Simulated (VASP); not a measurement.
# MgBe9Au2 (a cell with a defect) in VASP: single point with PBEsol

Aim: the single point of MgBe9Au2 (a cell with a defect) with PBEsol.

Everything below comes from runs of VASP 6.6.1. Logs are shortened: lines on timing, memory, paths and dates and some standing lists are left out, and cuts for length are marked.

### 1 The cell of the first run

The cell holds a defect, 12 atoms: a = 8.622 Å, b = 4.311 Å, c = 4.311 Å, α = 60.00°, β = 60.00°, γ = 60.00°.

### 2 Single point, PBEsol

INCAR

```
SYSTEM = MgBe9Au2
PREC = Accurate
ENCUT = 520
EDIFF = 1E-6
ISMEAR = 0
SIGMA = 0.15
LREAL = .FALSE.
LASPH = .TRUE.
NELM = 120
ALGO = Normal
ISIF = 2
LWAVE = .FALSE.
LCHARG = .FALSE.
GGA = PS
NBANDS = 33
GGA_COMPAT = .FALSE.
```

KPOINTS

```
Automatic mesh
0
G
  4 4 4
  0 0 0
```

POSCAR

```
MgBe9Au2
1.0
    0.0000000000      6.0970000000      6.0970000000
    3.0485000000      0.0000000000      3.0485000000
    3.0485000000      3.0485000000      0.0000000000
Be Mg Au
9 1 2
Direct
    0.3125000000      0.6250000000      0.6250000000
    0.0625000000      0.6250000000      0.6250000000
    0.3125000000      0.6250000000      0.1250000000
    0.3125000000      0.1250000000      0.6250000000
    0.8125000000      0.6250000000      0.6250000000
    0.5625000000      0.6250000000      0.6250000000
    0.8125000000      0.6250000000      0.1250000000
    0.8125000000      0.1250000000      0.6250000000
    0.6250000000      0.2500000000      0.2500000000
    0.1250000000      0.2500000000      0.2500000000
    0.0000000000      0.0000000000      0.0000000000
    0.5000000000      0.0000000000      0.0000000000
```

Potentials or basis: VASP PAW PBE potentials, release 64 (Be, Mg, Au).

Launch:

```
cat potpaw_PBE.64/Be/POTCAR potpaw_PBE.64/Mg/POTCAR potpaw_PBE.64/Au/POTCAR > POTCAR
mpirun -np 1 vasp_std > vasp.out
```

OUTCAR:

```text
SYSTEM = MgBe9Au2
   PREC = Accurate
   ENCUT = 520
   EDIFF = 1E-6
   ISMEAR = 0
   LREAL = .FALSE.
   LASPH = .TRUE.
   NELM = 120
   ISIF = 2
   GGA = PS

 ion  position               nearest neighbor table
   1  0.312  0.625  0.625-   2 2.16   3 2.16   4 2.16   6 2.16   3 2.16   4 2.16  10 2.53  11 2.53
                            12 2.53  10 2.53  12 2.53
   2  0.062  0.625  0.625-   1 2.16   5 2.16   7 2.16   8 2.16   3 2.16   4 2.16  11 2.53  10 2.53
                            11 2.53  10 2.53  10 2.53  11 2.53
   3  0.312  0.625  0.125-   1 2.16   2 2.16   1 2.16   4 2.16   6 2.16   4 2.16  10 2.53  10 2.53
                            11 2.53  12 2.53  12 2.53
   4  0.312  0.125  0.625-   1 2.16   2 2.16   3 2.16   1 2.16   3 2.16   6 2.16  12 2.53  10 2.53
                            12 2.53  10 2.53  11 2.53
   5  0.812  0.625  0.625-   2 2.16   6 2.16   7 2.16   8 2.16   7 2.16   8 2.16  10 2.53  12 2.53
                            11 2.53  11 2.53
   6  0.562  0.625  0.625-   1 2.16   3 2.16   4 2.16   5 2.16   7 2.16   8 2.16  12 2.53  12 2.53
                            12 2.53
   7  0.812  0.625  0.125-   5 2.16   6 2.16   2 2.16   5 2.16   8 2.16   8 2.16  11 2.53  12 2.53
                            10 2.53  11 2.53
   8  0.812  0.125  0.625-   5 2.16   6 2.16   7 2.16   2 2.16   5 2.16   7 2.16  11 2.53  11 2.53
                            12 2.53  10 2.53
   9  0.625  0.250  0.250-  12 2.64  12 2.64  11 2.64  12 2.64
  10  0.125  0.250  0.250-   2 2.53   3 2.53   4 2.53   5 2.53   7 2.53   2 2.53   4 2.53   1 2.53
                             3 2.53   8 2.53   2 2.53   1 2.53  11 2.64  11 2.64  12 2.64  11 2.64
  11  0.000  0.000  0.000-   5 2.53   7 2.53   2 2.53   8 2.53   1 2.53   2 2.53   3 2.53   7 2.53
                             8 2.53   4 2.53   2 2.53   5 2.53   9 2.64  10 2.64  10 2.64  10 2.64
  12  0.500  0.000  0.000-   1 2.53   3 2.53   4 2.53   6 2.53   3 2.53   4 2.53   5 2.53   6 2.53
                             7 2.53   1 2.53   6 2.53   8 2.53  10 2.64   9 2.64   9 2.64   9 2.64

  LATTYP: Found a trigonal (rhomboedric) cell.
 ALAT       =     7.4672694809
 COS(alpha) =     0.8333333333

  Lattice vectors:

 A1 = (   3.0485000000,  -3.0485000000,  -6.0970000000)
 A2 = (   6.0970000000,  -3.0485000000,  -3.0485000000)
 A3 = (   3.0485000000,  -6.0970000000,  -3.0485000000)

Analysis of symmetry for initial positions (statically):
=====================================================================
 Subroutine PRICEL returns:
 Original cell was already a primitive cell.

 Routine SETGRP: Setting up the symmetry group for a
 trigonal (rhombohedral) supercell.

 Subroutine GETGRP returns: Found  6 space group operations
 (whereof  6 operations were pure point group operations)
 out of a pool of 12 trial point group operations.

The static configuration has the point symmetry C_3v.

Analysis of symmetry for dynamics (positions and initial velocities):
=====================================================================
 Subroutine PRICEL returns:
 Original cell was already a primitive cell.

 Routine SETGRP: Setting up the symmetry group for a
 trigonal (rhombohedral) supercell.

 Subroutine GETGRP returns: Found  6 space group operations
 (whereof  6 operations were pure point group operations)
 out of a pool of 12 trial point group operations.

The dynamic configuration has the point symmetry C_3v.

 Subroutine INISYM returns: Found  6 space group operations
 (whereof  6 operations are pure point group operations),
 and found     1 'primitive' translations

----------------------------------------------------------------------------------------

                                     Primitive cell

  volume of cell :     113.3231

  direct lattice vectors                    reciprocal lattice vectors
     0.000000000  6.097000000  6.097000000    -0.082007545  0.082007545  0.082007545
     3.048500000  0.000000000  3.048500000     0.164015089 -0.164015089  0.164015089
     3.048500000  3.048500000  0.000000000     0.164015089  0.164015089 -0.164015089

  length of vectors
     8.622460090  4.311230045  4.311230045     0.142041234  0.284082468  0.284082468

  position of ions in fractional coordinates (direct lattice)
     0.312500000  0.625000000  0.625000000
     0.062500000  0.625000000  0.625000000
     0.312500000  0.625000000  0.125000000
     0.312500000  0.125000000  0.625000000
[... 38 lines left out ...]

  Length of vectors
     0.035510309  0.071020617  0.071020617

  Shift w.r.t. Gamma in fractional coordinates (k-lattice)
     0.000000000  0.000000000  0.000000000

 Subroutine IBZKPT returns following result:
 ===========================================

 Found     13 irreducible k-points:

 Following reciprocal coordinates:
            Coordinates               Weight
  0.000000  0.000000  0.000000      1.000000
  0.250000  0.000000  0.000000      2.000000
  0.500000  0.000000  0.000000      1.000000
  0.000000  0.250000  0.000000      6.000000
  0.250000  0.250000  0.000000      6.000000
  0.500000  0.250000  0.000000      6.000000
 -0.250000  0.250000  0.000000      6.000000
  0.000000  0.500000  0.000000      3.000000
  0.250000  0.500000  0.000000      6.000000
  0.500000  0.500000  0.000000      3.000000
  0.000000  0.500000  0.250000      6.000000
  0.250000  0.500000  0.250000     12.000000
  0.500000  0.500000  0.250000      6.000000
   k-points           NKPTS =     13   k-points in BZ     NKDIM =     13   number of bands    NBANDS=     33
   number of dos      NEDOS =    301   number of ions     NIONS =     12
   total plane-waves  NPLWV =  65536
   dimension x,y,z NGX =    64 NGY =   32 NGZ =   32
   dimension x,y,z NGXF=   128 NGYF=   64 NGZF=   64
   ions per type =               9   1   2
   NGX,Y,Z   is equivalent  to a cutoff of  12.34, 12.34, 12.34 a.u.
   NGXF,Y,Z  is equivalent  to a cutoff of  24.68, 24.68, 24.68 a.u.
 SYSTEM =  MgBe9Au2
   PREC   = accura    normal or accurate (medium, high low for compatibility)
   ISTART =      0    job   : 0-new  1-cont  2-samecut
   ICHARG =      2    charge: 1-file 2-atom 10-const
   ISPIN  =      1    spin polarized calculation?
   LNONCOLLINEAR =      F non collinear calculations
   LSORBIT =      F    spin-orbit coupling
   LASPH  =      T    aspherical Exc in radial PAW
   ENCUT  =  520.0 eV  38.22 Ry    6.18 a.u.  16.03  8.02  8.02*2*pi/ulx,y,z
   NELM   =    120;   NELMIN=  2; NELMDL= -5     # of ELM steps
   EDIFF  = 0.1E-05   stopping-criterion for ELM
   LREAL  =      F    real-space projection
   EDIFFG = 0.1E-04   stopping-criterion for IOM
   NSW    =      0    number of steps for IOM
   IBRION =     -1    ionic relax: 0-MD 1-quasi-New 2-CG
   NFREE  =      0    steps in history (QN), initial steepest desc. (CG)
   ISIF   =      2    stress and relaxation
   ISYM   =      2    0-nonsym 1-usesym 2-fastsym
   POTIM  = 0.5000    time-step for ionic-motion
   TEBEG  =    0.0;   TEEND  =   0.0 temperature during run
   PSTRESS=    0.0 pullay stress
   NELECT =      42.0000    total number of electrons
   NUPDOWN=      -1.0000    fix difference up-down
   EMIN   =  10.00;   EMAX   =-10.00  energy-range for DOS
   EFERMI =   0.00;   METHOD = LEGACY
   ISMEAR =     0;   SIGMA  =   0.15  broadening in eV -4-tet -1-fermi 0-gaus
   EFERMI_NEDOS =   21; number of points for ismear=-14 and -15
   IALGO  =     38    algorithm
   IMIX   =      4    mixing-type and parameters
     AMIX     =   0.40;   BMIX     =  1.00
     AMIX_MAG =   1.60;   BMIX_MAG =  1.00
  volume/ion in A,a.u.               =       9.44        63.73
  Fermi-wavevector in a.u.,A,eV,Ry     =   1.175940  2.222204 18.814602  1.382834
  Thomas-Fermi vector in A             =   2.312312
   LORBIT       =      0    0 simple, 1 ext, 2 COOP (PROOUT), +10 PAW based schemes
   GGA     = PS    functional components
   LHFCALC =     F    Hartree Fock is set to
   AEXX    =    0.0000 exact exchange contribution
   IVDW    =     0    specifies the selected vdW correction
   LEPSILON=     F    determine dielectric tensor
   LRPA    =     F    only Hartree local field effects (RPA)
 non-spin polarized calculation
 Gauss-broadening in eV      SIGMA  =   0.15
  energy-cutoff  :      520.00
  volume of cell :      113.32
 maximum number of plane-waves:      3078
   NGX = 33   NGY = 17   NGZ = 17

 number of electron      42.0000001 magnetization

 Free energy of the ion-electron system (eV)
  ---------------------------------------------------
  ext. energy  EPLUGINS =         0.00000000
  ---------------------------------------------------
  free energy    TOTEN  =       -46.75312030 eV

  energy without entropy =      -46.72560569  energy(sigma->0) =      -46.73936300

 E-fermi :   8.7809     XC(G=0): -11.4397

 val. band max:        8.7320382190   @ k =   0.2500   0.2500   0.0000
 cond. band min:       8.7830412574   @ k =   0.5000   0.5000   0.0000
 fundamental gap:      0.0510030384
 Fermi energy:         8.7809305474

 k-point     1 :       0.0000    0.0000    0.0000
  band No.  band energies     occupation
      1      -3.0313      2.00000
      2      -1.0509      2.00000
      3       0.1273      2.00000
      4       1.3036      2.00000
      5       1.3036      2.00000
      6       1.3154      2.00000
[... 457 lines left out ...]
     32      16.0215      0.00000
     33      16.2665      0.00000

------------------------ aborting loop because EDIFF is reached ----------------------------------------

  FORCE on cell =-STRESS in cart. coord.  units (eV):
  Direction    XX          YY          ZZ          XY          YZ          ZX
  --------------------------------------------------------------------------------------
  -------------------------------------------------------------------------------------
  Total        6.5047929      6.5047929      6.5047929      0.0219774     -0.0219774      0.0219774
  in kB       91.9656127     91.9656127     91.9656127      0.3107192     -0.3107192      0.3107192
  external PRESSURE =      91.9656127 kB  Pullay stress =       0.0000000 kB

 VOLUME and BASIS-vectors are now :
 -----------------------------------------------------------------------------
  energy-cutoff  :      520.00
  volume of cell :      113.32
      direct lattice vectors                 reciprocal lattice vectors
     0.000000000  6.097000000  6.097000000    -0.082007545  0.082007545  0.082007545
     3.048500000  0.000000000  3.048500000     0.164015089 -0.164015089  0.164015089
     3.048500000  3.048500000  0.000000000     0.164015089  0.164015089 -0.164015089

 POSITION                                       TOTAL-FORCE (eV/Angst)
 -----------------------------------------------------------------------------------
      3.81063      3.81063      3.81063        -0.271347      0.316918      0.316918
      3.81063      2.28638      2.28638         0.030546     -0.030546     -0.030546
      2.28638      2.28638      3.81063        -0.316918      0.271347      0.316918
      2.28638      3.81063      2.28638        -0.316918      0.316918      0.271347
      3.81063      6.85913      6.85913         0.355371     -0.220074     -0.220074
      3.81063      5.33488      5.33488         0.047068     -0.047068     -0.047068
      2.28638      5.33488      6.85913         0.220074     -0.355371     -0.220074
      2.28638      6.85913      5.33488         0.220074     -0.220074     -0.355371
      1.52425      4.57275      4.57275        -0.031802      0.031802      0.031802
      1.52425      1.52425      1.52425         0.015456     -0.015456     -0.015456
      0.00000      0.00000      0.00000         0.435543     -0.435543     -0.435543
      0.00000      3.04850      3.04850        -0.387147      0.387147      0.387147
 -----------------------------------------------------------------------------------
    total drift:                               -0.000032      0.000032      0.000032

  FREE ENERGIE OF THE ION-ELECTRON SYSTEM (eV)
  ---------------------------------------------------
  free  energy   TOTEN  =       -46.7531203046 eV

  energy  without entropy=      -46.7256056861  energy(sigma->0) =      -46.73936300
```

It took 52 s on 1 thread of Intel Xeon 8259CL, shared host; peak memory 0.26 GiB.

Results:

```
Free energy            : -46.7531 eV
Pressure               : 9.2 GPa
Largest force          : 0.754 eV/Å
Band gap on the k mesh : zero (bands 21 and 22 overlap by 0.86 eV)
```

Forces on the atoms (eV/Å):
```
Be  -0.271  0.317  0.317
Be   0.031 -0.031 -0.031
Be  -0.317  0.271  0.317
Be  -0.317  0.317  0.271
Be   0.355 -0.220 -0.220
Be   0.047 -0.047 -0.047
Be   0.220 -0.355 -0.220
Be   0.220 -0.220 -0.355
Be  -0.032  0.032  0.032
Mg   0.015 -0.015 -0.015
Au   0.436 -0.436 -0.436
Au  -0.387  0.387  0.387
```

Caveat: the k points lie up to 0.43 Å⁻¹ apart, too coarse for converged energies and pressures of a metal; the PAW data sets were made with another functional, which shifts forces and pressure a little; spin-orbit coupling is left out, which moves the levels of the heavy elements.

The gap in the log of VASP goes by the Fermi energy; the results here count the filled bands.